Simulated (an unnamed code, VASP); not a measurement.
**Cross-check of TiO2 (amorphous TiO2 at 3.34 g/cm^3) between VASP and the unnamed code**

Wanted: the spread between two codes on one cell, functional and k mesh. Of the first pair: The structure shown is the start of the unnamed-code relaxation below; VASP solves that cell, so the two are compared at the walk's first step.

Method: plane waves, with VASP 6.6.1 beside it; PBE, in the unnamed code.

## Step 1: Starting point

The cell holds 84 atoms: 28 Ti and 56 O. Its edges and angles: a = 10.363 Å, b = 10.363 Å, c = 10.363 Å, α = 90.0°, β = 90.0°, γ = 90.0°. As first built, before any earlier steps moved the atoms or strained the cell (in the runner's words): 84 atoms (28 Ti, 56 O) placed at random at 3.34 g/cm^3, melted at 5000 K for 10 ps at fixed volume with the Morse and Coulomb pair potential with partial charges (Pedone, Malavasi, Menziani, Cormack and Segre, J. Phys. Chem. B 110, 11780 (2006)). Quenched from 5000 K to 300 K at 50 K/ps and fixed volume, held 5 ps, then minimised at fixed cell.

## Step 2: unnamed code: relaxation, PBE

The unnamed code runs on its default PAW (the set named soft_2) files.

The two programs are compared at the cell with which this relaxation starts, whose forces are those of its first step.

input.yaml

```yaml
crystal:
  lattice:
    - [10.3626, 0.0, 0.0]
    - [0.0, 10.3626, 0.0]
    - [0.0, 0.0, 10.3626]
  atoms:
    - { symbol: Ti, position: [0.74969, 0.43636, 0.33999] }
    - { symbol: Ti, position: [0.09685, 0.53501, 0.90929] }
    - { symbol: Ti, position: [0.50174, 0.83585, 0.75487] }
    - { symbol: Ti, position: [0.62047, 0.16549, 0.67821] }
    - { symbol: Ti, position: [0.65362, 0.61714, 0.08319] }
    - { symbol: Ti, position: [0.31041, 0.3645, 0.31653] }
    - { symbol: Ti, position: [0.19552, 0.76594, 0.66996] }
    - { symbol: Ti, position: [0.59639, 0.4891, 0.60632] }
    - { symbol: Ti, position: [0.01356, 0.32394, 0.15095] }
    - { symbol: Ti, position: [0.07254, 0.22052, 0.8252] }
    - { symbol: Ti, position: [0.45176, 0.2796, 0.02231] }
    - { symbol: Ti, position: [0.5752, 0.74772, 0.43231] }
    - { symbol: Ti, position: [0.61797, 0.14488, 0.25698] }
    - { symbol: Ti, position: [0.97213, 0.37632, 0.5565] }
    - { symbol: Ti, position: [0.74653, 0.32468, 0.95354] }
    - { symbol: Ti, position: [0.26184, 0.01408, 0.02855] }
    - { symbol: Ti, position: [0.16078, 0.60399, 0.39402] }
    - { symbol: Ti, position: [0.91241, 0.06919, 0.57948] }
    - { symbol: Ti, position: [0.37726, 0.54776, 0.8273] }
    - { symbol: Ti, position: [0.91573, 0.02874, 0.18752] }
    - { symbol: Ti, position: [0.02161, 0.71961, 0.15304] }
    - { symbol: Ti, position: [0.33344, 0.703, 0.09908] }
    - { symbol: Ti, position: [0.68164, 0.93742, 0.99739] }
    - { symbol: Ti, position: [0.30931, 0.15419, 0.5853] }
    - { symbol: Ti, position: [0.83972, 0.6776, 0.73269] }
    - { symbol: Ti, position: [0.9777, 0.92959, 0.87272] }
    - { symbol: Ti, position: [0.35327, 0.96949, 0.34903] }
    - { symbol: Ti, position: [0.89716, 0.78954, 0.41417] }
    - { symbol: O, position: [0.84735, 0.00358, 0.01778] }
    - { symbol: O, position: [0.48757, 0.63828, 0.12355] }
    - { symbol: O, position: [0.26461, 0.58744, 0.98444] }
    - { symbol: O, position: [0.96212, 0.59362, 0.81736] }
    - { symbol: O, position: [0.32626, 0.85381, 0.0128] }
    - { symbol: O, position: [0.39969, 0.31168, 0.18138] }
    - { symbol: O, position: [0.62311, 0.25949, 0.06475] }
    - { symbol: O, position: [0.48313, 0.68862, 0.85302] }
    - { symbol: O, position: [0.11791, 0.06285, 0.93642] }
    - { symbol: O, position: [0.07714, 0.85288, 0.75014] }
    - { symbol: O, position: [0.69052, 0.22506, 0.82648] }
    - { symbol: O, position: [0.63783, 0.30675, 0.32415] }
    - { symbol: O, position: [0.78255, 0.09118, 0.27019] }
    - { symbol: O, position: [0.59796, 0.5754, 0.45618] }
    - { symbol: O, position: [0.18369, 0.72955, 0.50659] }
    - { symbol: O, position: [0.15642, 0.37696, 0.23036] }
    - { symbol: O, position: [0.70535, 0.57354, 0.711] }
    - { symbol: O, position: [0.21278, 0.6088, 0.76014] }
    - { symbol: O, position: [0.19801, 0.19661, 0.70631] }
    - { symbol: O, position: [0.95572, 0.07834, 0.75482] }
    - { symbol: O, position: [0.45929, 0.11185, 0.66062] }
    - { symbol: O, position: [0.88726, 0.70876, 0.5705] }
    - { symbol: O, position: [0.97393, 0.33743, 0.72547] }
    - { symbol: O, position: [0.09484, 0.47523, 0.49468] }
    - { symbol: O, position: [0.33819, 0.84723, 0.71238] }
    - { symbol: O, position: [0.9741, 0.21114, 0.50749] }
    - { symbol: O, position: [0.94642, 0.86589, 0.23311] }
    - { symbol: O, position: [0.36691, 0.13987, 0.98082] }
    - { symbol: O, position: [0.43768, 0.40371, 0.90664] }
    - { symbol: O, position: [0.88807, 0.37105, 0.25611] }
    - { symbol: O, position: [0.1359, 0.36183, 0.9199] }
    - { symbol: O, position: [0.7275, 0.80278, 0.37855] }
    - { symbol: O, position: [0.90655, 0.29512, 0.00451] }
    - { symbol: O, position: [0.95287, 0.93889, 0.48183] }
    - { symbol: O, position: [0.70591, 0.77421, 0.04673] }
    - { symbol: O, position: [0.74244, 0.07942, 0.59771] }
    - { symbol: O, position: [0.49058, 0.07684, 0.35306] }
    - { symbol: O, position: [0.0365, 0.81934, 0.00673] }
    - { symbol: O, position: [0.26661, 0.01784, 0.48805] }
    - { symbol: O, position: [0.99576, 0.65747, 0.32969] }
    - { symbol: O, position: [0.58924, 0.9447, 0.85324] }
    - { symbol: O, position: [0.27095, 0.0043, 0.20289] }
    - { symbol: O, position: [0.82206, 0.43755, 0.49844] }
    - { symbol: O, position: [0.83273, 0.83199, 0.8135] }
    - { symbol: O, position: [0.31253, 0.53187, 0.35312] }
    - { symbol: O, position: [0.60351, 0.32141, 0.60925] }
    - { symbol: O, position: [0.70476, 0.48926, 0.97962] }
    - { symbol: O, position: [0.31536, 0.27386, 0.46025] }
    - { symbol: O, position: [0.72512, 0.56497, 0.22845] }
    - { symbol: O, position: [0.03045, 0.15063, 0.17666] }
    - { symbol: O, position: [0.01587, 0.56477, 0.0684] }
    - { symbol: O, position: [0.56963, 0.799, 0.60045] }
    - { symbol: O, position: [0.59288, 0.01496, 0.12312] }
    - { symbol: O, position: [0.4385, 0.81882, 0.35583] }
    - { symbol: O, position: [0.43854, 0.51922, 0.6683] }
    - { symbol: O, position: [0.19557, 0.71494, 0.20587] }
kpoints:
  mp_grid: { grid: [1, 1, 1] }
hamiltonian:
  xc: pbe
scf:
  occupations: { method: fixed }
output:
  forces: true
relax:
  f_tol: 0.05
  max_steps: 150
  cell: {}
```

The run is started by

```
> dft run input.yaml --threads 4 --pin off --max-ram 8192MiB --backend cpu --events-out ev --progress --plain --runs-dir out
```

Numbers of over 12 decimals in the logs are rounded to 6 here.

Log:

```text
Engine: dft, x86_64-unknown-linux-gnu
Pseudopotentials: kind: paw
Pseudopotential: Ti, paw, valence charge 12, recommended cutoff 420 eV (normal), Ti.paw
Pseudopotential: O, paw, valence charge 6, recommended cutoff 420 eV (normal), O.paw
Functional definition: PBE
  parameter kappa = 0.804
  parameter beta = 0.066725
  exchange = pbe_x(kappa = kappa, mu = beta*pi^2/3)
  correlation = pbe_c(beta = beta)
Crystal: 84 atoms, lattice volume = 1112.772 Å³
Basis set: ecut = 420 eV, 21823 PW (Γ), exchange–correlation on 144×144×144 points (8 copies of the dense FFT grid, shifted against one another)
Bands: 420, of which v1, the nominal top of the filled ones, is band 336 counted from 1 (335 counted from 0)
Symmetry: 1 space group operations
Space group: P1 (ITA 1), of the structure as read, at distance tolerance 1.0e-4 Å
k-points: 1
Non-local potential: Ti, projectors of the file, l = 0: 3, l = 1: 2, l = 2: 3, l = 3: 1
Non-local potential: O, projectors of the file, l = 0: 2, l = 1: 2, l = 2: 1
PAW form: soft (Blöchl's): semilocal exchange-correlation on the pseudo side does not see the compensation charge
PAW one-centre angular grid: Ti, 590 points (default); XC on 64 Gauss nodes
PAW one-centre angular grid: O, 110 points (default); XC on 64 Gauss nodes
Initial density: superposition of atomic densities (neutral atoms: chi_scale 0, normalization atom), corrected by the library's trained network
Initial wavefunctions: pseudopotential atomic-orbital guess
Functional: x = pbe(κ = 0.804, μ = 0.219515), c = pbe(β = 0.066725)
SCF iter   1: F=—  HF=-101870.409246 eV  |F-HF|=—  |Δ(HF+E_count)|=         —  Δρ=4.20e-3  dr2=1.90e-1  ethr=1.77e-3  ⟨swp⟩=4.0  Hψ=1285  notcnv=0  defer=81
preconditioner: auto → Resta (q_TF=auto, 2.508 Å⁻¹)  ε∞=6.4  [insulator: Δε(μ)=2.871 eV  Ē_g=10.116 eV  n_scr=304 (ndim 8)  ℏωp=23.6 eV  f_vac=0.124  ε∞_Penn≈6.4]
SCF iter   2: F=—  HF=-101870.393313 eV  |F-HF|=—  |Δ(HF+E_count)|=   1.59e-2  Δρ=2.12e-3  dr2=3.33e-2  ethr=2.83e-5  ⟨swp⟩=3.0  Hψ=620  notcnv=0  defer=82
SCF iter   3: F=—  HF=-101870.395964 eV  |F-HF|=—  |Δ(HF+E_count)|=   2.65e-3  Δρ=1.07e-3  dr2=1.28e-2  ethr=4.95e-6  ⟨swp⟩=3.0  Hψ=520  notcnv=0  defer=82
SCF iter   4: F=—  HF=-101870.397586 eV  |F-HF|=—  |Δ(HF+E_count)|=   1.62e-3  Δρ=3.96e-4  dr2=2.55e-3  ethr=1.91e-6  ⟨swp⟩=2.0  Hψ=520  notcnv=0  defer=82
SCF iter   5: F=—  HF=-101870.397729 eV  |F-HF|=—  |Δ(HF+E_count)|=   1.43e-4  Δρ=2.00e-4  dr2=5.42e-4  ethr=3.79e-7  ⟨swp⟩=2.0  Hψ=520  notcnv=0  defer=82
SCF iter   6: F=—  HF=-101870.397839 eV  |F-HF|=—  |Δ(HF+E_count)|=   1.10e-4  Δρ=1.13e-4  dr2=1.64e-4  ethr=8.06e-8  ⟨swp⟩=2.0  Hψ=518  notcnv=0  defer=78
SCF iter   7: F=—  HF=-101870.397873 eV  |F-HF|=—  |Δ(HF+E_count)|=   3.47e-5  Δρ=4.57e-5  dr2=2.42e-5  ethr=2.45e-8  ⟨swp⟩=2.0  Hψ=525  notcnv=0  defer=75
SCF iter   8: F=—  HF=-101870.400035 eV  |F-HF|=—  |Δ(HF+E_count)|=   2.16e-3  Δρ=2.44e-5  dr2=6.66e-6  ethr=3.60e-9  ⟨swp⟩=2.0  Hψ=749  notcnv=0  defer=77
SCF iter   9: F=—  HF=-101870.400038 eV  |F-HF|=—  |Δ(HF+E_count)|=   2.94e-6  Δρ=1.00e-5  dr2=1.34e-6  ethr=9.91e-10  ⟨swp⟩=2.0  Hψ=532  notcnv=0  defer=77
SCF iter  10: F=—  HF=-101870.400039 eV  |F-HF|=—  |Δ(HF+E_count)|=   7.15e-7  Δρ=5.31e-6  dr2=3.95e-7  ethr=2.00e-10  ⟨swp⟩=2.0  Hψ=532  notcnv=0  defer=77
SCF iter  11: F=-101870.400039 eV  HF=-101870.400039 eV  |F-HF|=3.08e-8  |Δ(HF+E_count)|=   1.29e-7  Δρ=2.45e-6  dr2=8.11e-8  ethr=1.49e-11  ⟨swp⟩=2.0  Hψ=1291  notcnv=0
SCF 1 converged in 11 iterations: F = -101870.400039 eV  dr2 = 8.11e-8
  greatest PAW one-centre occupation: 0.999 electrons in one spin orbital (limit 2), on the Ti atom at site 25 (counted from 0), in its partial waves of l = 0
relax step   1: F+E_penalty+E_count = -101870.40003915 eV  Δ(F+E_penalty+E_count) = +0.000e0 eV  max|allowed force component| = 2.366e0 eV/Å  Δτ_max = 0.0000 Å  P = +11.547 GPa  Ω = 1112.772 Å³  (11 SCF iters, dr2 threshold 1.00e-7 eV, accepted)
Crystal: 84 atoms, lattice volume = 1176.574 Å³
Basis set: ecut = 420 eV, 23003 PW (Γ), exchange–correlation on 144×144×144 points (8 copies of the dense FFT grid, shifted against one another)
Initial density: handed on by an earlier stage of this run
Initial wavefunctions: those handed on with the density
iter 1 solved again at ethr=3.03e-4 eV; its pass at ethr=3.10e-3 eV (dr2=2.04e0 eV) is discarded
SCF iter   1: F=—  HF=-101874.305856 eV  |F-HF|=—  |Δ(HF+E_count)|=         —  Δρ=1.65e-2  dr2=2.04e0  ethr=3.03e-4  ⟨swp⟩=1.0  Hψ=1753  notcnv=0  defer=78
preconditioner: auto → Resta (q_TF=auto, 2.485 Å⁻¹)  ε∞=6.4  [insulator: Δε(μ)=2.890 eV  Ē_g=9.820 eV  n_scr=304 (ndim 8)  ℏωp=22.9 eV  f_vac=0.167  ε∞_Penn≈6.4]
SCF iter   2: F=—  HF=-101874.052535 eV  |F-HF|=—  |Δ(HF+E_count)|=   2.53e-1  Δρ=8.35e-3  dr2=5.78e-1  ethr=3.03e-4  ⟨swp⟩=2.0  Hψ=564  notcnv=0  defer=81
[...]
atom  62  O      0.00114085    -0.00096003     0.00070712
  atom  63  O      0.00264125    -0.00929965     0.00172516
  atom  64  O     -0.00116429    -0.00073379    -0.00443285
  atom  65  O      0.00608065     0.00648843    -0.00305967
  atom  66  O     -0.00043368     0.00349099    -0.01421635
  atom  67  O     -0.00251131    -0.00082845    -0.00582833
  atom  68  O     -0.00789769     0.00443710     0.00067173
  atom  69  O      0.00137630     0.00986043    -0.00100743
  atom  70  O     -0.00327438    -0.00008529    -0.00511127
  atom  71  O     -0.00315452    -0.00059215    -0.00014921
  atom  72  O      0.01554259     0.01347590     0.00123076
  atom  73  O     -0.00237987    -0.00424647    -0.00337409
  atom  74  O     -0.00083851     0.00090945     0.00399822
  atom  75  O     -0.00519494    -0.01025735    -0.00266571
  atom  76  O     -0.00181004     0.00823288    -0.00149731
  atom  77  O     -0.00246935     0.00103584     0.00294293
  atom  78  O      0.00092554     0.01181881     0.00008279
  atom  79  O      0.00178816    -0.00116453    -0.00194195
  atom  80  O      0.00889127     0.00273211    -0.00146533
  atom  81  O     -0.00273220     0.00227537     0.01028523
  atom  82  O     -0.00083806    -0.00390722    -0.00177278
  atom  83  O      0.00116730    -0.00316665    -0.00599146
  atom  84  O     -0.00189110     0.00244302    -0.00099757
  max |Σ_I F_I| component: 1.20e-5 eV/Å
--- Stress (GPa, compression-positive) ---
        0.035931       0.014597      -0.007427
        0.014597       0.025366       0.008180
       -0.007427       0.008180       0.004902
  P = ⅓ Tr σ = 0.0221 GPa (0.221 kbar)
--- Relaxed structure (36 steps of the walk, 32 accepted, 3 SCFs on fresh bases) ---
  F+E_penalty+E_count = -101876.23049440 eV   max|allowed force component| = 2.543e-2 eV/Å   (the final SCF, on the basis selected at the relaxed cell)
  cell:  # Å, volume = 1208.9833 Å³
    - [11.027643, 0.081337, -0.178393]
    - [0.081337, 10.394246, 0.080018]
    - [-0.178393, 0.080018, 10.551512]
  atoms:
    - { symbol: Ti, position: [0.719343, 0.450919, 0.340254] }
    - { symbol: Ti, position: [0.084595, 0.511720, 0.939815] }
    - { symbol: Ti, position: [0.501499, 0.828896, 0.740541] }
    - { symbol: Ti, position: [0.638075, 0.145028, 0.727324] }
    - { symbol: Ti, position: [0.620138, 0.628180, 0.061409] }
    - { symbol: Ti, position: [0.276754, 0.374086, 0.317670] }
    - { symbol: Ti, position: [0.215348, 0.766585, 0.672307] }
    - { symbol: Ti, position: [0.663595, 0.476163, 0.634498] }
    - { symbol: Ti, position: [-0.026974, 0.350344, 0.168737] }
    - { symbol: Ti, position: [0.088246, 0.204503, 0.809965] }
    - { symbol: Ti, position: [0.424337, 0.293895, 0.029188] }
    - { symbol: Ti, position: [0.590533, 0.734786, 0.430382] }
    - { symbol: Ti, position: [0.625208, 0.150655, 0.219187] }
    - { symbol: Ti, position: [0.958033, 0.367641, 0.549228] }
    - { symbol: Ti, position: [0.712065, 0.326242, 0.942769] }
    - { symbol: Ti, position: [0.257900, 0.013959, 0.037000] }
    - { symbol: Ti, position: [0.142978, 0.604996, 0.412910] }
    - { symbol: Ti, position: [0.906616, 0.081876, 0.586475] }
    - { symbol: Ti, position: [0.407283, 0.539076, 0.785361] }
    - { symbol: Ti, position: [0.905639, 0.035258, 0.179728] }
    - { symbol: Ti, position: [0.031072, 0.717101, 0.162531] }
    - { symbol: Ti, position: [0.306195, 0.699349, 0.077366] }
    - { symbol: Ti, position: [0.695849, 0.956636, 0.967419] }
    - { symbol: Ti, position: [0.331118, 0.156061, 0.585315] }
    - { symbol: Ti, position: [0.878885, 0.687779, 0.731388] }
    - { symbol: Ti, position: [0.995834, 0.916768, 0.875565] }
    - { symbol: Ti, position: [0.385084, 0.971076, 0.337130] }
    - { symbol: Ti, position: [0.899007, 0.795324, 0.414145] }
    - { symbol: O, position: [0.863534, -0.00780636, 0.015568] }
    - { symbol: O, position: [0.456740, 0.637741, 0.105202] }
    - { symbol: O, position: [0.232834, 0.591033, 0.966839] }
    - { symbol: O, position: [0.987800, 0.577076, 0.812181] }
    - { symbol: O, position: [0.315193, 0.855397, -0.00341102] }
    - { symbol: O, position: [0.367524, 0.346603, 0.176973] }
    - { symbol: O, position: [0.589727, 0.268029, 0.066082] }
    - { symbol: O, position: [0.489940, 0.683256, 0.839054] }
    - { symbol: O, position: [0.115311, 0.056153, 0.941145] }
    - { symbol: O, position: [0.089470, 0.825516, 0.764486] }
    - { symbol: O, position: [0.706105, 0.143327, 0.891351] }
    - { symbol: O, position: [0.635550, 0.313539, 0.308524] }
    - { symbol: O, position: [0.777003, 0.093096, 0.266411] }
    - { symbol: O, position: [0.618940, 0.558767, 0.457195] }
    - { symbol: O, position: [0.171904, 0.748713, 0.504526] }
    - { symbol: O, position: [0.124235, 0.381419, 0.254796] }
    - { symbol: O, position: [0.733952, 0.600372, 0.721823] }
    - { symbol: O, position: [0.264917, 0.603642, 0.711969] }
    - { symbol: O, position: [0.212983, 0.182904, 0.708592] }
    - { symbol: O, position: [0.976449, 0.068107, 0.751164] }
    - { symbol: O, position: [0.481718, 0.164350, 0.660823] }
    - { symbol: O, position: [0.909774, 0.701298, 0.566704] }
    - { symbol: O, position: [0.981846, 0.315823, 0.710989] }
    - { symbol: O, position: [0.080755, 0.478592, 0.510138] }
[...]
- { symbol: O, position: [0.690135, 0.575976, 0.213291] }
    - { symbol: O, position: [0.00271066, 0.172271, 0.176840] }
    - { symbol: O, position: [0.00409074, 0.543548, 0.087888] }
    - { symbol: O, position: [0.565176, 0.790183, 0.588332] }
    - { symbol: O, position: [0.613057, 0.017382, 0.092371] }
    - { symbol: O, position: [0.461969, 0.811899, 0.339538] }
    - { symbol: O, position: [0.496928, 0.487700, 0.658457] }
    - { symbol: O, position: [0.190817, 0.704777, 0.210051] }
```

Wall time 4.9 min (4 threads of Intel Xeon Platinum 8488C (Sapphire Rapids), shared host); peak memory 1.6 GiB.

[end of part 1 of 2]

[Lines on the potential files, build, host, timing and source positions are cut from VASP's logs without a mark.]

[Logs are printed without paths, hosts, clocks, repeated set-up lines and the standing remarks that a program may print on its own settings, such as how far it seeks lower states.]

[Hosts, paths, dates, database ids (printed as entryN), source tags and the programs' standing remarks are cut or masked in the printed files.]

[VASP runs that did not converge can be left out without a line of their own.]
